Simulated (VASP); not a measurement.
# MgTe (Fm-3m): band edges, masses and strain, part 7 of 8

Aim: the gap of MgTe, the masses at its band edges and their response to strain. The start is a computed cell from the Materials Project.

VASP 6.6.1, plane waves and PAW; the level of theory is named at each step.

So far, least gap on mesh and path (eV): step 3 (bands on a dense mesh, LDA) 0.338; step 5 (bands with spin-orbit coupling, LDA, spin-orbit coupling) 0.0533; step 8 (bands on the mesh of the strain series, LDA) 0.337; step 10 (bands of the strained cell, strain hydrostatic -0.5 %, LDA) 0.346; step 12 (bands of the strained cell, strain hydrostatic 0.5 %, LDA) 0.328.

## 13. Strained cell, atoms relaxed, strain along x -0.5 %

Level of this step: LDA; plane waves and PAW (Mg, Te) (VASP).

INCAR reads:

```
SYSTEM = MgTe
PREC = Accurate
ENCUT = 400
EDIFF = 1E-06
NELM = 100
ISMEAR = 0
SIGMA = 0.02
LREAL = .FALSE.
ALGO = Normal
GGA = CA
NBANDS = 10
LORBIT = 11
LWAVE = .FALSE.
LCHARG = .FALSE.
KPAR = 4
IBRION = 2
NSW = 30
ISIF = 2
EDIFFG = -0.003
```

POSCAR reads:

```
MgTe
1.0
    0.0000000000      2.9723950000      2.9723950000
    2.9575330250      0.0000000000      2.9723950000
    2.9575330250      2.9723950000      0.0000000000
Mg Te
1 1
Direct
    0.0000000000      0.0000000000      0.0000000000
    0.5000000000      0.5000000000      0.5000000000
```

KPOINTS reads:

```
Automatic mesh
0
Gamma
8 8 8
0 0 0
```

Potentials, in the order of the species: Mg and Te (LDA family, release 64).

Started as:

```sh
$ mpirun -np 4 vasp_std
```

The program printed:

```text
[... set-up lines as in an earlier step ...]
 entering main loop
       N       E                     dE             d eps       ncg     rms          rms(c)
DAV:   1     0.167146354117E+02    0.16715E+02   -0.27244E+03  1188   0.489E+02
DAV:   2    -0.643336947877E+01   -0.23148E+02   -0.22068E+02  1484   0.791E+01
DAV:   3    -0.754269660470E+01   -0.11093E+01   -0.11073E+01  1466   0.192E+01
DAV:   4    -0.755439002160E+01   -0.11693E-01   -0.11693E-01  1410   0.234E+00
[...]
DAV:  10    -0.731310500502E+01    0.52548E-05   -0.24059E-05  1334   0.249E-02    0.312E-02
DAV:  11    -0.731310400012E+01    0.10049E-05   -0.61276E-06  1312   0.112E-02    0.155E-02
DAV:  12    -0.731310390034E+01    0.99778E-07   -0.22504E-07   740   0.276E-03
   1 F= -.73131039E+01 E0= -.73131039E+01  d E =-.731310E+01
[...]
reached required accuracy - stopping structural energy minimisation
```

The job ended after 6.2 s (4 MPI ranks of Intel Xeon Platinum 8259CL at 2.50GHz (Skylake/Cascade Lake), shared host; peak memory 0.57 GiB; 20 s of CPU time).

From OUTCAR (step 13):

```text
  Total       -0.6895391     -0.7920623     -0.7920623      0.0000000      0.0000000      0.0000000
  in kB      -21.1396033    -24.2827177    -24.2827177      0.0000000      0.0000000      0.0000000
  external PRESSURE =     -23.2350129 kB  Pullay stress =       0.0000000 kB

 POSITION                                       TOTAL-FORCE (eV/Angst)
 -----------------------------------------------------------------------------------
      0.00000      0.00000      0.00000         0.000000      0.000000     -0.000000
      2.95753      2.97240      2.97240        -0.000000      0.000000      0.000000
 -----------------------------------------------------------------------------------
    total drift:                                0.000000      0.000000      0.000000

  FREE ENERGIE OF THE ION-ELECTRON SYSTEM (eV)
  ---------------------------------------------------
  free  energy   TOTEN  =        -7.3131039003 eV

  energy  without entropy=       -7.3131039003  energy(sigma->0) =       -7.31310390

[... 1 part as in an earlier step ...]

[... 3 further parts left out ...]
[key lines of the parts left out:]
E-fermi :   4.6228
```

The run keeps the 16 symmetry operations of its start, so it cannot find a distortion of lower symmetry.

The forces vanish from the start, and no atom moves.

## 14. Bands of the strained cell, strain along x -0.5 %

Changes to INCAR since step 13:

```diff
@@ -10,3 +10,3 @@
 GGA = CA
-NBANDS = 10
+NBANDS = 16
 LORBIT = 11
@@ -15,5 +15,2 @@
 KPAR = 4
-IBRION = 2
-NSW = 30
 ISIF = 2
-EDIFFG = -0.003
```

POSCAR is that of step 13.

KPOINTS is that of step 13.

KPOINTS_OPT reads:

```
Line mode
16
Line-mode
Reciprocal
  0.00000000   0.00000000   0.00000000 GAMMA
  0.50000000   0.00000000   0.50000000 X

  0.50000000   0.00000000   0.50000000 X
  0.75251888   0.25251888   0.50000000 Y

  0.75251888   0.25251888   0.50000000 Y
  0.75251888   0.37625944   0.37625944 S

  0.75251888   0.37625944   0.37625944 S
  0.00000000   0.00000000   0.00000000 GAMMA

  0.00000000   0.00000000   0.00000000 GAMMA
  0.00000000  -0.50000000  -0.50000000 Z

  0.00000000  -0.50000000  -0.50000000 Z
  0.24748112  -0.37625944  -0.37625944 S1

  0.24748112  -0.37625944  -0.37625944 S1
  0.50000000   0.00000000   0.00000000 N

  0.50000000   0.00000000   0.00000000 N
  0.50000000  -0.25000000   0.25000000 P

  0.50000000  -0.25000000   0.25000000 P
  0.24748112  -0.50000000  -0.25251888 Y1

  0.24748112  -0.50000000  -0.25251888 Y1
  0.00000000  -0.50000000  -0.50000000 Z

  0.50000000   0.00000000   0.50000000 X
  0.50000000  -0.25000000   0.25000000 P
```

Started as:

```sh
$ mpirun -np 4 vasp_std
```

The program printed:

```text
[... set-up lines as in an earlier step ...]
 entering main loop
       N       E                     dE             d eps       ncg     rms          rms(c)
DAV:   1     0.160057871782E+02    0.16006E+02   -0.25985E+03  1936   0.311E+02
DAV:   2    -0.654676480552E+01   -0.22553E+02   -0.21467E+02  2576   0.635E+01
DAV:   3    -0.754447541174E+01   -0.99771E+00   -0.99660E+00  2384   0.131E+01
DAV:   4    -0.755446317980E+01   -0.99878E-02   -0.99874E-02  2464   0.154E+00
[...]
DAV:  10    -0.731310380066E+01    0.35962E-04   -0.11334E-04  2360   0.329E-02    0.132E-02
DAV:  11    -0.731310416826E+01   -0.36759E-06   -0.10414E-05  2504   0.114E-02    0.166E-02
DAV:  12    -0.731310399231E+01    0.17595E-06   -0.20103E-07  1432   0.193E-03
   1 F= -.73131040E+01 E0= -.73131040E+01  d E =-.196568E-27
 Start KPOINTS_OPT (optional k-point list driver)
k-point batch [1-59\176]
       N       E                     dE             ncg
DAV:   1     0.135667657909E+04   -0.10706E+05     1928
DAV:   2     0.103361377386E+03   -0.12533E+04     2536
DAV:   3     0.515666229511E+02   -0.51795E+02     2480
DAV:   4     0.510187359740E+02   -0.54789E+00     2328
DAV:   5     0.510080771074E+02   -0.10659E-01     2528
DAV:   6     0.510078064551E+02   -0.27065E-03     2424
DAV:   7     0.510077987360E+02   -0.77191E-05     2472
DAV:   8     0.510077985313E+02   -0.20469E-06     1824
[...]
k-point batch [119-176\176]
       N       E                     dE             ncg
DAV:   1     0.140595466673E+04   -0.12774E+05     1896
DAV:   2     0.189167583060E+03   -0.12168E+04     2480
DAV:   3     0.144595219735E+03   -0.44572E+02     2504
DAV:   4     0.144054509934E+03   -0.54071E+00     2208
DAV:   5     0.144043028700E+03   -0.11481E-01     2448
DAV:   6     0.144042718448E+03   -0.31025E-03     2248
DAV:   7     0.144042709104E+03   -0.93440E-05     2488
DAV:   8     0.144042708877E+03   -0.22747E-06     1576
```

Elapsed: 22 s, on 4 MPI ranks; peak memory 0.67 GiB.

OUTCAR, selected parts (step 14):

```text
  Total       -0.6875627     -0.7900962     -0.7900962      0.0000000      0.0000000      0.0000000
  in kB      -21.0790123    -24.2224426    -24.2224426      0.0000000      0.0000000      0.0000000
  external PRESSURE =     -23.1746325 kB  Pullay stress =       0.0000000 kB

 POSITION                                       TOTAL-FORCE (eV/Angst)
 -----------------------------------------------------------------------------------
      0.00000      0.00000      0.00000        -0.000000      0.000000      0.000000
      2.95753      2.97240      2.97240         0.000000     -0.000000     -0.000000
 -----------------------------------------------------------------------------------
    total drift:                                0.000000      0.000000      0.000000

  FREE ENERGIE OF THE ION-ELECTRON SYSTEM (eV)
  ---------------------------------------------------
  free  energy   TOTEN  =        -7.3131039923 eV

  energy  without entropy=       -7.3131039923  energy(sigma->0) =       -7.31310399

[... 1 part as in an earlier step ...]

[... 2 further parts left out ...]
[key lines of the parts left out:]
E-fermi :   4.6485
```

The run ends at a pressure of -2.32 GPa.

## 15. Strained cell, atoms relaxed, strain along x 0.5 %

Changes to INCAR since step 14:

```diff
@@ -10,3 +10,3 @@
 GGA = CA
-NBANDS = 16
+NBANDS = 10
 LORBIT = 11
@@ -15,2 +15,5 @@
 KPAR = 4
+IBRION = 2
+NSW = 30
 ISIF = 2
+EDIFFG = -0.003
```

POSCAR reads:

```
MgTe
1.0
    0.0000000000      2.9723950000      2.9723950000
    2.9872569750      0.0000000000      2.9723950000
    2.9872569750      2.9723950000      0.0000000000
Mg Te
1 1
Direct
    0.0000000000      0.0000000000      0.0000000000
    0.5000000000      0.5000000000      0.5000000000
```

KPOINTS is that of step 14.

Started as:

```sh
$ mpirun -np 4 vasp_std
```

The program printed:

```text
[... set-up lines as in an earlier step ...]
 entering main loop
       N       E                     dE             d eps       ncg     rms          rms(c)
DAV:   1     0.160172538539E+02    0.16017E+02   -0.28483E+03  1196   0.501E+02
DAV:   2    -0.650996645434E+01   -0.22527E+02   -0.21482E+02  1436   0.764E+01
DAV:   3    -0.754038785707E+01   -0.10304E+01   -0.10288E+01  1524   0.187E+01
DAV:   4    -0.755017867755E+01   -0.97908E-02   -0.97904E-02  1452   0.215E+00
[...]
DAV:  10    -0.730479712462E+01    0.58800E-05   -0.27051E-05  1320   0.261E-02    0.305E-02
DAV:  11    -0.730479611561E+01    0.10090E-05   -0.63993E-06  1318   0.114E-02    0.154E-02
DAV:  12    -0.730479600793E+01    0.10768E-06   -0.24031E-07   758   0.283E-03
   1 F= -.73047960E+01 E0= -.73047960E+01  d E =-.730480E+01
[...]
reached required accuracy - stopping structural energy minimisation
```

It took 5.6 s on 4 MPI ranks; peak memory 0.58 GiB; 18 s of CPU time.

Parts of OUTCAR (step 15):

```text
  Total       -0.9704069     -0.8747311     -0.8747311      0.0000000      0.0000000      0.0000000
  in kB      -29.4543088    -26.5503069    -26.5503069      0.0000000      0.0000000      0.0000000
  external PRESSURE =     -27.5183075 kB  Pullay stress =       0.0000000 kB

 POSITION                                       TOTAL-FORCE (eV/Angst)
 -----------------------------------------------------------------------------------
      0.00000      0.00000      0.00000        -0.000000      0.000000     -0.000000
      2.98726      2.97240      2.97240         0.000000     -0.000000      0.000000
 -----------------------------------------------------------------------------------
    total drift:                                0.000000      0.000000      0.000000

  FREE ENERGIE OF THE ION-ELECTRON SYSTEM (eV)
  ---------------------------------------------------
  free  energy   TOTEN  =        -7.3047960079 eV

  energy  without entropy=       -7.3047960079  energy(sigma->0) =       -7.30479601

[... 2 parts as in an earlier step ...]

[... 2 further parts left out ...]
[key lines of the parts left out:]
E-fermi :   4.5279
```

The forces vanish from the start, and no atom moves.

## 16. Bands of the strained cell, strain along x 0.5 %

Changes to INCAR since step 15:

```diff
@@ -10,3 +10,3 @@
 GGA = CA
-NBANDS = 10
+NBANDS = 16
 LORBIT = 11
@@ -15,5 +15,2 @@
 KPAR = 4
-IBRION = 2
-NSW = 30
 ISIF = 2
-EDIFFG = -0.003
```

POSCAR is that of step 15.

KPOINTS is that of step 15.

KPOINTS_OPT reads:

```
Line mode
16
Line-mode
Reciprocal
  0.00000000   0.00000000   0.00000000 GAMMA
  0.50000000   0.00000000   0.50000000 X

  0.50000000   0.00000000   0.50000000 X
  0.25248137  -0.24751863   0.50000000 Y

  0.25248137  -0.24751863   0.50000000 Y
  0.00000000  -0.37375931   0.37375931 S

  0.00000000  -0.37375931   0.37375931 S
  0.00000000   0.00000000   0.00000000 GAMMA

  0.00000000   0.00000000   0.00000000 GAMMA
  0.00000000   0.50000000   0.50000000 Z

  0.00000000   0.50000000   0.50000000 Z
  0.00000000   0.37375931   0.62624069 S1

  0.00000000   0.37375931   0.62624069 S1
  0.00000000   0.00000000   0.50000000 N

  0.00000000   0.00000000   0.50000000 N
  0.50000000   0.25000000   0.75000000 P

  0.50000000   0.25000000   0.75000000 P
  0.25248137   0.50000000   0.75248137 Y1

  0.25248137   0.50000000   0.75248137 Y1
  0.00000000   0.50000000   0.50000000 Z

  0.50000000   0.00000000   0.50000000 X
  0.50000000   0.25000000   0.75000000 P
```

Started as:

```sh
$ mpirun -np 4 vasp_std
```

The program printed:

```text
[... set-up lines as in an earlier step ...]
 entering main loop
       N       E                     dE             d eps       ncg     rms          rms(c)
DAV:   1     0.166972495077E+02    0.16697E+02   -0.24451E+03  1904   0.302E+02
DAV:   2    -0.647193220031E+01   -0.23169E+02   -0.21874E+02  2528   0.641E+01
DAV:   3    -0.753912729515E+01   -0.10672E+01   -0.10657E+01  2440   0.133E+01
DAV:   4    -0.755013606143E+01   -0.11009E-01   -0.11008E-01  2376   0.162E+00
[...]
DAV:  10    -0.730479584981E+01    0.37833E-04   -0.12161E-04  2360   0.339E-02    0.128E-02
DAV:  11    -0.730479627529E+01   -0.42548E-06   -0.10593E-05  2576   0.116E-02    0.162E-02
DAV:  12    -0.730479610466E+01    0.17063E-06   -0.19553E-07  1424   0.192E-03
   1 F= -.73047961E+01 E0= -.73047961E+01  d E =-.645608E-25
 Start KPOINTS_OPT (optional k-point list driver)
k-point batch [1-59\176]
       N       E                     dE             ncg
DAV:   1     0.134285813174E+04   -0.10464E+05     1920
DAV:   2     0.712847006481E+02   -0.12716E+04     2496
DAV:   3     0.190822895177E+02   -0.52202E+02     2480
DAV:   4     0.185265306536E+02   -0.55576E+00     2360
DAV:   5     0.185160211648E+02   -0.10509E-01     2616
DAV:   6     0.185157560141E+02   -0.26515E-03     2400
DAV:   7     0.185157483283E+02   -0.76858E-05     2544
DAV:   8     0.185157481272E+02   -0.20112E-06     1720
[...]
k-point batch [119-176\176]
       N       E                     dE             ncg
DAV:   1     0.138317792272E+04   -0.13647E+05     1872
DAV:   2     0.200883592078E+03   -0.11823E+04     2576
DAV:   3     0.158053876165E+03   -0.42830E+02     2392
DAV:   4     0.157506700173E+03   -0.54718E+00     2336
DAV:   5     0.157494500740E+03   -0.12199E-01     2384
DAV:   6     0.157494160854E+03   -0.33989E-03     2304
DAV:   7     0.157494150687E+03   -0.10167E-04     2336
DAV:   8     0.157494150440E+03   -0.24710E-06     1624
```

Elapsed: 21 s, on 4 MPI ranks; peak memory 0.68 GiB.

From OUTCAR (step 16):

```text
  Total       -0.9683725     -0.8726898     -0.8726898      0.0000000      0.0000000     -0.0000000
  in kB      -29.3925599    -26.4883474    -26.4883474      0.0000000      0.0000000     -0.0000000
  external PRESSURE =     -27.4564182 kB  Pullay stress =       0.0000000 kB

 POSITION                                       TOTAL-FORCE (eV/Angst)
 -----------------------------------------------------------------------------------
      0.00000      0.00000      0.00000         0.000000     -0.000000     -0.000000
      2.98726      2.97240      2.97240        -0.000000      0.000000      0.000000
 -----------------------------------------------------------------------------------
    total drift:                                0.000000      0.000000      0.000000

  FREE ENERGIE OF THE ION-ELECTRON SYSTEM (eV)
  ---------------------------------------------------
  free  energy   TOTEN  =        -7.3047961047 eV

  energy  without entropy=       -7.3047961047  energy(sigma->0) =       -7.30479610

[... 2 parts as in an earlier step ...]

[... 1 further part left out ...]
[key lines of the parts left out:]
E-fermi :   4.5597
```

The run ends at a pressure of -2.75 GPa.

## 17. Deformation of the gap

This step: gap under strain, LDA; plane waves and PAW (VASP 6.6.1).

The slopes are differences of the gaps above.

This step runs nothing: it gathers the runs above.

Where slopes are missing, an edge lies between the mesh points, and the path need not meet all the copies that this strain parts, so a lower one can be missed; linear strain along the axis, or along all three, without spin-orbit coupling; gaps are the least on mesh and path; a direction without two finished runs is left out; the two slopes differ by curvature, or where strain splits an edge or moves it to another point. Gap under strain:

| strain | gap at -0.5 % (eV) | gap unstrained (eV) | gap at +0.5 % (eV) | slope under compression (eV per unit strain) | slope under tension (eV per unit strain) |
| --- | --- | --- | --- | --- | --- |
| hydrostatic | 0.3457 | 0.3368 | 0.3277 | -1.78 | -1.82 |
| along x | 0.3149 | 0.3368 | 0.313 | - | - |

## 18. Orbitals for bands with HSE06

This step: PBE; plane waves and PAW (Mg, Te) (VASP 6.6.1).

The hybrid starts from PBE orbitals, which saves many expensive cycles.

INCAR reads:

```
SYSTEM = MgTe
PREC = Accurate
ENCUT = 400
EDIFF = 1E-05
NELM = 100
ISMEAR = 0
SIGMA = 0.02
LREAL = .FALSE.
ALGO = Normal
GGA = PE
NBANDS = 10
LORBIT = 11
LWAVE = .TRUE.
LCHARG = .FALSE.
KPAR = 4
```

POSCAR reads:

```
MgTe
1.0
    0.0000000000      2.9723950000      2.9723950000
    2.9723950000      0.0000000000      2.9723950000
    2.9723950000      2.9723950000      0.0000000000
Mg Te
1 1
Direct
    0.0000000000      0.0000000000      0.0000000000
    0.5000000000      0.5000000000      0.5000000000
```

KPOINTS reads:

```
Automatic mesh
0
Gamma
4 4 4
0 0 0
```

Started as:

```sh
$ mpirun -np 4 vasp_std
```

The program printed:

```text
[banner, memory and clock lines left out]
running    4 mpi-ranks, on    1 nodes
 distrk:  each k-point on    1 cores,    4 groups
 distr:  one band on    1 cores,    1 groups

 POSCAR found type information on POSCAR MgTe
 POSCAR found :  2 types and       2 ions
|                                                                             |
|               ----> ADVICE to this user running VASP <----                  |
|                                                                             |
|     You enforced a specific xc type in the INCAR file but a different       |
|     [... a line on the potential file left out ...]
|     I HOPE YOU KNOW WHAT YOU ARE DOING!                                     |
|                                                                             |

 LDA part: xc-table for (Slater+PW92), standard interpolation
 POSCAR, INCAR and KPOINTS ok, starting setup
 FFT: planning ... GRIDC
 FFT: planning ... GRID_SOFT
 FFT: planning ... GRID
 WAVECAR not read
 entering main loop
       N       E                     dE             d eps       ncg     rms          rms(c)
DAV:   1     0.214671626945E+02    0.21467E+02   -0.27696E+03   160   0.504E+02
DAV:   2    -0.523184088493E+01   -0.26699E+02   -0.24799E+02   222   0.803E+01
DAV:   3    -0.644383370638E+01   -0.12120E+01   -0.12110E+01   188   0.196E+01
DAV:   4    -0.645407826345E+01   -0.10245E-01   -0.10244E-01   200   0.235E+00
DAV:   5    -0.645426239041E+01   -0.18413E-03   -0.18413E-03   212   0.281E-01    0.348E+00
DAV:   6    -0.626649573005E+01    0.18777E+00   -0.26858E-01   168   0.201E+00    0.230E+00
DAV:   7    -0.622197826218E+01    0.44517E-01   -0.21717E-01   192   0.189E+00    0.928E-01
DAV:   8    -0.622132568796E+01    0.65257E-03   -0.10378E-02   172   0.548E-01    0.181E-01
DAV:   9    -0.622135499044E+01   -0.29302E-04   -0.29711E-04   200   0.109E-01    0.864E-02
DAV:  10    -0.622136308052E+01   -0.80901E-05   -0.23564E-05   176   0.296E-02
   1 F= -.62213631E+01 E0= -.62213631E+01  d E =-.407677E-17
 writing wavefunctions
```

Wall time 2.6 s (4 MPI ranks); peak memory 0.55 GiB.

Parts of OUTCAR (step 18):

```text
   k-points           NKPTS =      8   k-points in BZ     NKDIM =      8   number of bands    NBANDS=     10

   NELECT =       8.0000    total number of electrons

 E-fermi :   4.8043

 k-point     1 :       0.0000    0.0000    0.0000
  band No.  band energies     occupation
      1      -6.7307      2.00000
      2       4.6903      2.00000
      3       4.6903      2.00000
      4       4.6903      2.00000
      5       6.8376      0.00000
      6      10.6613      0.00000
      7      10.6613      0.00000
      8      10.6613      0.00000
      9      12.8489      0.00000
    ...

  Total        0.2444504      0.2444504      0.2444504      0.0000000      0.0000000     -0.0000000
  in kB        7.4567879      7.4567879      7.4567879      0.0000000      0.0000000     -0.0000000
  external PRESSURE =       7.4567879 kB  Pullay stress =       0.0000000 kB

  FREE ENERGIE OF THE ION-ELECTRON SYSTEM (eV)
  ---------------------------------------------------
  free  energy   TOTEN  =        -6.2213630805 eV

  energy  without entropy=       -6.2213630805  energy(sigma->0) =       -6.22136308

[... 7 parts as in an earlier step ...]

[... 10 further parts left out ...]
```

The PAW data sets were made with LDA, a small mismatch for this functional.

A gap read on the k-mesh alone can miss the band edges.

This step gave:

```yaml
scf_cycles: 10
bands: 10
irreducible_k_points: 8
symmetry_operations: 48
free_energy_toten: -6.221 eV
fermi_energy: 4.804 eV
pressure: 0.7457 GPa
gap_on_the_k_mesh: 0.3862 eV
least_direct_gap_on_the_k_mesh: 2.147 eV
```

At this level the gap is 0.39 eV on the k-mesh of the self-consistent run, which can miss the band edges.

(Continued in part 8 of 8.)

[Lines on the potential files, build, host, timing and source positions are cut from VASP's logs without a mark.]

[Logs are printed without paths, hosts, clocks, repeated set-up lines and the standing remarks that a program may print on its own settings, such as how far it seeks lower states.]

[Hosts, paths, dates, database ids (printed as entryN), source tags and the programs' standing remarks are cut or masked in the printed files.]

[In band tables of VASP the shares of atoms and orbitals are scaled to a sum of 1 inside the atoms' spheres.]

[Gaps and slopes under strain along one axis are those of the sampled path and mesh points; where strain splits equal valleys, another of them can be the edge.]
